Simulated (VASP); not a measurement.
# CaHg (Pm-3m) in VASP: notebook, part 2 of 2

VASP 6.6.1. The steps go on from the part before.

## (4) Vibrations by perturbation theory, PBEsol

This run uses another cell than the first one, of 25.73 Å³/atom.

The input, INCAR:

```
PREC = Accurate
ENCUT = 520
EDIFF = 1E-8
ISMEAR = -1
SIGMA = 0.05
LREAL = False
LASPH = True
NELM = 60
ALGO = Normal
ISIF = 2
LWAVE = False
LCHARG = False
GGA = PS
NBANDS = 18
IBRION = 8
NSW = 1
```

The input, KPOINTS:

```
regular mesh
0
Gamma
  10 10 10
```

The input, POSCAR:

```
CaHg
1.0
    3.7193545532      0.0000000000      0.0000000000
    0.0000000000      3.7193545532      0.0000000000
    0.0000000000      0.0000000000      3.7193545532
Ca Hg
1 1
Direct
    0.0000000000      0.0000000000      0.0000000000
    0.5000000000      0.5000000000      0.5000000000
```

Potentials or basis: VASP PAW PBE potentials, release 64 (Ca_sv, Hg).

On the command line:

```bash
> cat potpaw_PBE.64/Ca_sv/POTCAR potpaw_PBE.64/Hg/POTCAR > POTCAR
> mpirun -np 1 vasp_std > vasp.out
```

OUTCAR:

```text
PREC = Accurate
   ENCUT = 520
   EDIFF = 1E-8
   ISMEAR = -1
   LREAL = False
   LASPH = True
   NELM = 60
   ISIF = 2
   GGA = PS
   IBRION = 8
   NSW = 1

 ion  position               nearest neighbor table
   1  0.000  0.000  0.000-   2 3.22   2 3.22   2 3.22   2 3.22   2 3.22   2 3.22   2 3.22   2 3.22

   2  0.500  0.500  0.500-   1 3.22   1 3.22   1 3.22   1 3.22   1 3.22   1 3.22   1 3.22   1 3.22

  LATTYP: Found a simple cubic cell.
 ALAT       =     3.7193545532

  Lattice vectors:

 A1 = (   3.7193545532,   0.0000000000,   0.0000000000)
 A2 = (   0.0000000000,   3.7193545532,   0.0000000000)
 A3 = (   0.0000000000,   0.0000000000,   3.7193545532)

Analysis of symmetry for initial positions (statically):
=====================================================================
 Subroutine PRICEL returns:
 Original cell was already a primitive cell.

 Routine SETGRP: Setting up the symmetry group for a
 simple cubic supercell.

 Subroutine GETGRP returns: Found 48 space group operations
 (whereof 48 operations were pure point group operations)
 out of a pool of 48 trial point group operations.

The static configuration has the point symmetry O_h .

Analysis of symmetry for dynamics (positions and initial velocities):
=====================================================================
 Subroutine PRICEL returns:
 Original cell was already a primitive cell.

 Routine SETGRP: Setting up the symmetry group for a
 simple cubic supercell.

 Subroutine GETGRP returns: Found 48 space group operations
 (whereof 48 operations were pure point group operations)
 out of a pool of 48 trial point group operations.

The dynamic configuration has the point symmetry O_h .

 Subroutine INISYM returns: Found 48 space group operations
 (whereof 48 operations are pure point group operations),
 and found     1 'primitive' translations

----------------------------------------------------------------------------------------

                                     Primitive cell

  volume of cell :      51.4521

  direct lattice vectors                    reciprocal lattice vectors
     3.719354553  0.000000000  0.000000000     0.268863854  0.000000000  0.000000000
     0.000000000  3.719354553  0.000000000     0.000000000  0.268863854  0.000000000
     0.000000000  0.000000000  3.719354553     0.000000000  0.000000000  0.268863854

  length of vectors
     3.719354553  3.719354553  3.719354553     0.268863854  0.268863854  0.268863854

  position of ions in fractional coordinates (direct lattice)
     0.000000000  0.000000000  0.000000000
     0.500000000  0.500000000  0.500000000

  ion indices of the primitive-cell ions
[... 124 lines left out ...]

 E-fermi :   3.1834     XC(G=0): -10.0660

 val. band max:        3.1776852840   @ k =   0.5000   0.4000   0.1000
 cond. band min:       3.1948682435   @ k =   0.3000   0.3000   0.1000
 fundamental gap:      0.0171829595
 Fermi energy:         3.1833518054

 k-point     1 :       0.0000    0.0000    0.0000
  band No.  band energies     occupation
      1     -37.7494      2.00000
      2     -18.7977      2.00000
      3     -18.7977      2.00000
      4     -18.7977      2.00000
      5      -4.2401      2.00000
      6      -4.2401      2.00000
[... 481 lines left out ...]
      5      -4.1153      2.00000
      6      -3.9817      2.00000
[... 10 lines left out ...]
     17       9.7760      0.00000
     18      10.6622      0.00000

 [... further k-points ...]

------------------------ aborting loop because EDIFF is reached ----------------------------------------

  FORCE on cell =-STRESS in cart. coord.  units (eV):
  Direction    XX          YY          ZZ          XY          YZ          ZX
  --------------------------------------------------------------------------------------
  -------------------------------------------------------------------------------------
  Total        0.0269076      0.0269076      0.0269076     -0.0000000      0.0000000      0.0000000
  in kB        0.8378824      0.8378824      0.8378824     -0.0000000      0.0000000      0.0000000
  external PRESSURE =       0.8378824 kB  Pullay stress =       0.0000000 kB

 VOLUME and BASIS-vectors are now :
 -----------------------------------------------------------------------------
  energy-cutoff  :      520.00
  volume of cell :       51.45
      direct lattice vectors                 reciprocal lattice vectors
     3.719354553  0.000000000  0.000000000     0.268863854  0.000000000  0.000000000
     0.000000000  3.719354553  0.000000000     0.000000000  0.268863854  0.000000000
     0.000000000  0.000000000  3.719354553     0.000000000  0.000000000  0.268863854

 POSITION                                       TOTAL-FORCE (eV/Angst)
 -----------------------------------------------------------------------------------
      0.00000      0.00000      0.00000         0.000000      0.000000      0.000000
      1.85968      1.85968      1.85968         0.000000      0.000000      0.000000
 -----------------------------------------------------------------------------------
    total drift:                                0.000000      0.000000      0.000000

  FREE ENERGIE OF THE ION-ELECTRON SYSTEM (eV)
  ---------------------------------------------------
  free  energy   TOTEN  =        -3.9494404605 eV

  energy  without entropy=       -3.9404545242  energy(sigma->0) =       -3.94494749

[... ionic steps 2 to 3 ...]

--------------------------------------- Ionic step        4  -------------------------------------------

------------------------ aborting loop because EDIFF is reached ----------------------------------------

[... ionic steps 5 to 6 ...]

--------------------------------------- Ionic step        7  -------------------------------------------

 Free energy of the ion-electron system (eV)
  ---------------------------------------------------
  ---------------------------------------------------
  free energy    TOTEN  =        -0.37240364 eV

  energy without entropy =       -0.37240364

------------------------ aborting loop because EDIFF is reached ----------------------------------------

 INTERNAL STRAIN TENSOR  FOR ION    2  DIRECTION 1   (eV/Angst):
 -----------------------------------------------------------------------------
    -0.00565 -0.00000  0.00000
    -0.00000  0.00625  0.00000
    -0.00000  0.00000  0.00625

 INTERNAL STRAIN TENSOR FOR ION    2 for displacements in x,y,z  (eV/Angst):
          X           Y           Z          XY          YZ          ZX
  --------------------------------------------------------------------------------
  x     0.00000     0.00000     0.00000     0.00000     0.00000     0.00000
  y     0.00000     0.00000     0.00000     0.00000     0.00000     0.00000
  z     0.00000     0.00000     0.00000     0.00000     0.00000     0.00000

 SECOND DERIVATIVES (NOT SYMMETRIZED)
 ------------------------------------
               1X          1Y          1Z          2X          2Y          2Z
  1X    -2.185835    0.000000    0.000000    2.185835   -0.000000   -0.000000
  1Y     0.000000   -2.185835    0.000000   -0.000000    2.185835   -0.000000
  1Z    -0.000000   -0.000000   -2.185835    0.000000    0.000000    2.185835
  2X     2.194254    0.000000    0.000000   -2.194254   -0.000000   -0.000000
  2Y     0.000000    2.194254    0.000000   -0.000000   -2.194254   -0.000000
  2Z     0.000000    0.000000    2.194254   -0.000000   -0.000000   -2.194254

 Eigenvectors and eigenvalues of the dynamical matrix
 ----------------------------------------------------

   1 f  =    4.000371 THz    25.135074 2PiTHz  133.438021 cm-1    16.544199 meV
             X         Y         Z           dx          dy          dz
      0.000000  0.000000  0.000000    -0.000109    0.912654    0.000000
      1.859677  1.859677  1.859677     0.000049   -0.408733    0.000000
[... 21 lines left out ...]
   6 f/i=    0.002868 THz     0.018021 2PiTHz    0.095672 cm-1     0.011862 meV
             X         Y         Z           dx          dy          dz
      0.000000  0.000000  0.000000    -0.405634    0.050235   -0.000000
      1.859677  1.859677  1.859677    -0.905735    0.112170    0.000000

--------------------------------------------------------------------------------------------------------

 ELASTIC MODULI CONTR FROM IONIC RELAXATION (kBar)
 Direction    XX          YY          ZZ          XY          YZ          ZX
 --------------------------------------------------------------------------------
 XX           0.0000      0.0000      0.0000      0.0000      0.0000      0.0000
 YY           0.0000      0.0000      0.0000      0.0000      0.0000      0.0000
 ZZ           0.0000      0.0000      0.0000      0.0000      0.0000      0.0000
 XY           0.0000      0.0000      0.0000      0.0000      0.0000      0.0000
 YZ           0.0000      0.0000      0.0000      0.0000      0.0000      0.0000
 ZX           0.0000      0.0000      0.0000      0.0000      0.0000      0.0000
 --------------------------------------------------------------------------------
```

OSZICAR:

```text
N       E                     dE             d eps       ncg     rms          rms(c)
DAV:   1     0.173937229741E+03    0.17394E+03   -0.11146E+04  2016   0.119E+03
DAV:   2     0.807486465615E+00   -0.17313E+03   -0.16758E+03  2096   0.317E+02
DAV:   3    -0.421103722656E+01   -0.50185E+01   -0.49780E+01  2848   0.560E+01
DAV:   4    -0.435635833632E+01   -0.14532E+00   -0.14490E+00  2634   0.673E+00
[... 54 lines left out ...]
RMM:  12    -0.372403698083E+00    0.44689E-07   -0.73619E-08 10242   0.172E-04    0.488E-06
RMM:  13    -0.372403668517E+00    0.29566E-07   -0.26457E-08  9841   0.140E-04    0.218E-06
RMM:  14    -0.372403651519E+00    0.16998E-07   -0.60109E-08  9858   0.125E-04    0.104E-06
RMM:  15    -0.372403642832E+00    0.86863E-08   -0.22864E-08  8961   0.117E-04    0.404E-07
 Linear response finished
```

stdout:

```text
POSCAR found type information on POSCAR CaHg
 POSCAR found :  2 types and       2 ions
 scaLAPACK will be used
 -----------------------------------------------------------------------------
|                                                                             |
|                                                                             |
|     You enforced a specific xc type in the INCAR file but a different       |
|     I HOPE YOU KNOW WHAT YOU ARE DOING!                                     |
|                                                                             |
 -----------------------------------------------------------------------------

 LDA part: xc-table for (Slater+PW92), standard interpolation
 POSCAR, INCAR and KPOINTS ok, starting setup
 FFT: planning ... GRIDC
 FFT: planning ... GRID_SOFT
 FFT: planning ... GRID
 WAVECAR not read
 entering main loop
 Linear response reoptimize wavefunctions to high precision
 Linear response DOF=           2
 Linear response progress:
 first order change of Fermi-energy  -0.56232E-04
 force on displaced ion       1 direction 1 :  -2.186  -0.000  -0.000
 Linear response progress:
 first order change of Fermi-energy  -0.12208E-03
 force on displaced ion       2 direction 1 :  -2.194  -0.000   0.000
 Linear response finished
```

Wall time 13 min (1 thread of Intel Xeon 8259CL, shared host); peak memory 0.4 GiB.

Results:

| Property | Result |
| --- | --- |
| Highest phonon frequency at Γ | 133 cm⁻¹ |

Phonon frequencies in cm⁻¹ (negative: imaginary):
```
              q point        frequencies
(0.000, 0.000, 0.000)  0 0 0 133 133 133
```

Caveat: the PAW data sets were made with another functional, which shifts forces and pressure a little; spin-orbit coupling is left out, which moves the levels of the heavy elements.

## (5) Vibrations by perturbation theory, PBEsol (26.11 Å³/atom)

This run uses another cell than the first one, of 26.11 Å³/atom.

The input, INCAR:

```
SYSTEM = CaHg
ALGO     = Normal         ! electronic algorithm
EDIFF    = 1E-8           ! SCF threshold, eV
ENCUT    = 520            ! plane-wave cutoff, eV
GGA      = PS             ! functional
IBRION   = 8              ! ionic algorithm
ISIF     = 2              ! what is computed and relaxed
ISMEAR   = -1             ! smearing method
LASPH    = .TRUE.         ! aspherical terms in the spheres
LCHARG   = .FALSE.        ! write CHGCAR
LREAL    = .FALSE.        ! projectors in reciprocal space
LWAVE    = .FALSE.        ! write WAVECAR
NELM     = 60             ! most SCF steps
NSW      = 1              ! ionic steps
PREC     = Accurate       ! precision mode
SIGMA    = 0.05           ! smearing width, eV
```

The input, KPOINTS:

```
k-points
0
G
  10 10 10
  0 0 0
```

The input, POSCAR:

```
CaHg
1.0
    3.7378591093      0.0000000000      0.0000000000
    0.0000000000      3.7378591093      0.0000000000
    0.0000000000      0.0000000000      3.7378591093
Ca Hg
1 1
Direct
    0.0000000000      0.0000000000      0.0000000000
    0.5000000000      0.5000000000      0.5000000000
```

Potentials or basis: VASP PAW PBE potentials, release 64 (Ca_sv, Hg).

On the command line:

```bash
> cat potpaw_PBE.64/Ca_sv/POTCAR potpaw_PBE.64/Hg/POTCAR > POTCAR
> mpirun -np 1 vasp_std > vasp.out
```

OUTCAR:

```text
SYSTEM = CaHg
   EDIFF = 1E-8
   ENCUT = 520
   GGA = PS
   IBRION = 8
   ISIF = 2
   ISMEAR = -1
   LASPH = .TRUE.
   LREAL = .FALSE.
   NELM = 60
   NSW = 1
   PREC = Accurate

 ion  position               nearest neighbor table
   1  0.000  0.000  0.000-   2 3.24   2 3.24   2 3.24   2 3.24   2 3.24   2 3.24   2 3.24   2 3.24

   2  0.500  0.500  0.500-   1 3.24   1 3.24   1 3.24   1 3.24   1 3.24   1 3.24   1 3.24   1 3.24

  LATTYP: Found a simple cubic cell.
[... 691 lines left out ...]
               1X          1Y          1Z          2X          2Y          2Z
  1X    -2.052402    0.000000   -0.000000    2.052402   -0.000000    0.000000
  1Y     0.000000   -2.052402    0.000000   -0.000000    2.052402   -0.000000
  1Z     0.000000    0.000000   -2.052402   -0.000000   -0.000000    2.052402
  2X     2.055016    0.000000    0.000000   -2.055016   -0.000000    0.000000
  2Y     0.000000    2.055016   -0.000000   -0.000000   -2.055016    0.000000
  2Z    -0.000000    0.000000    2.055016    0.000000    0.000000   -2.055016

 Eigenvectors and eigenvalues of the dynamical matrix
 ----------------------------------------------------

   1 f  =    3.875516 THz    24.350585 2PiTHz  129.273295 cm-1    16.027839 meV
             X         Y         Z           dx          dy          dz
      0.000000  0.000000  0.000000    -0.000000    0.912850    0.000000
      1.868930  1.868930  1.868930    -0.000000   -0.408295    0.000000
[... 21 lines left out ...]
   6 f/i=    0.000919 THz     0.005777 2PiTHz    0.030667 cm-1     0.003802 meV
             X         Y         Z           dx          dy          dz
      0.000000  0.000000  0.000000     0.000000   -0.408295   -0.000000
      1.868930  1.868930  1.868930     0.000000   -0.912850    0.000000

--------------------------------------------------------------------------------------------------------

 ELASTIC MODULI CONTR FROM IONIC RELAXATION (kBar)
 Direction    XX          YY          ZZ          XY          YZ          ZX
 --------------------------------------------------------------------------------
 XX           0.0000      0.0000      0.0000      0.0000      0.0000      0.0000
 YY           0.0000      0.0000      0.0000      0.0000      0.0000      0.0000
 ZZ           0.0000      0.0000      0.0000      0.0000      0.0000      0.0000
 XY           0.0000      0.0000      0.0000      0.0000      0.0000      0.0000
 YZ           0.0000      0.0000      0.0000      0.0000      0.0000      0.0000
 ZX           0.0000      0.0000      0.0000      0.0000      0.0000      0.0000
 --------------------------------------------------------------------------------
```

OSZICAR:

```text
N       E                     dE             d eps       ncg     rms          rms(c)
DAV:   1     0.173271094931E+03    0.17327E+03   -0.11533E+04  1680   0.144E+03
DAV:   2     0.110770568261E+01   -0.17216E+03   -0.16800E+03  1757   0.361E+02
DAV:   3    -0.421263519386E+01   -0.53203E+01   -0.52681E+01  2563   0.660E+01
DAV:   4    -0.433980275676E+01   -0.12717E+00   -0.12709E+00  2087   0.755E+00
[... 54 lines left out ...]
RMM:  11    -0.372666638381E+00   -0.22190E-07    0.62870E-08  7889   0.215E-04    0.987E-06
RMM:  12    -0.372666680643E+00   -0.42262E-07    0.42529E-08  8379   0.119E-04    0.992E-06
RMM:  13    -0.372666633030E+00    0.47613E-07    0.32528E-08  7930   0.725E-05    0.717E-07
RMM:  14    -0.372666629005E+00    0.40252E-08    0.15344E-08  7864   0.450E-05    0.216E-06
 Linear response finished
```

stdout:

```text
POSCAR found type information on POSCAR CaHg
 POSCAR found :  2 types and       2 ions
 scaLAPACK will be used
 -----------------------------------------------------------------------------
|                                                                             |
|                                                                             |
|     You enforced a specific xc type in the INCAR file but a different       |
|     I HOPE YOU KNOW WHAT YOU ARE DOING!                                     |
|                                                                             |
 -----------------------------------------------------------------------------

 LDA part: xc-table for (Slater+PW92), standard interpolation
 POSCAR, INCAR and KPOINTS ok, starting setup
 FFT: planning ... GRIDC
 FFT: planning ... GRID_SOFT
 FFT: planning ... GRID
 WAVECAR not read
 entering main loop
 Linear response reoptimize wavefunctions to high precision
 Linear response DOF=           2
 Linear response progress:
 first order change of Fermi-energy  -0.49973E-04
 force on displaced ion       1 direction 1 :  -2.052   0.000  -0.000
 Linear response progress:
 first order change of Fermi-energy  -0.12757E-03
 force on displaced ion       2 direction 1 :  -2.055   0.000  -0.000
 Linear response finished
```

Run time: 12 min. Hardware: 1 thread of Intel Xeon 8259CL, shared host; peak memory 0.38 GiB.

Results:

* Highest phonon frequency at Γ: 129 cm⁻¹

Phonon frequencies in cm⁻¹ (negative: imaginary):
```csv
q point,frequencies
"(0.000, 0.000, 0.000)",0 0 0 129 129 129
```

Caveat: the PAW data sets were made with another functional, which shifts forces and pressure a little; spin-orbit coupling is left out, which moves the levels of the heavy elements.
